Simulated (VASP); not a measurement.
Here is a VASP 6.6.1 calculation.

INCAR

```
SYSTEM = LiHg
PREC = Accurate
ENCUT = 520
EDIFF = 1E-6
ISMEAR = -1
SIGMA = 0.28
LREAL = .False.
LASPH = .True.
NELM = 100
ALGO = Normal
ISIF = 2
LWAVE = .False.
LCHARG = .False.
GGA = PE
NBANDS = 14
```

KPOINTS

```
regular mesh
0
Gamma
  12 12 12
  0 0 0
```

POSCAR

```
LiHg
1.0
    3.2870000000      0.0000000000      0.0000000000
    0.0000000000      3.2870000000      0.0000000000
    0.0000000000      0.0000000000      3.2870000000
Li Hg
1 1
Direct
    0.0000000000      0.0000000000      0.0000000000
    0.5000000000      0.5000000000      0.5000000000
```

Potentials or basis: VASP PAW PBE potentials, release 64 (Li_sv, Hg).

The run is started by

```console
$ cat potpaw_PBE.64/Li_sv/POTCAR potpaw_PBE.64/Hg/POTCAR > POTCAR
$ mpirun -np 1 vasp_std > vasp.out
```

Problem. What does it give for the band gap on the k mesh?

Solution. None (metal or under the smearing width).

 Spin-orbit coupling is left out, which matters for the levels of Hg.

The PBE single point behind this (2 atoms in its input) took 18 s of wall time on one MPI rank of Intel Xeon Platinum 8488C (Sapphire Rapids). The host was shared with other jobs.
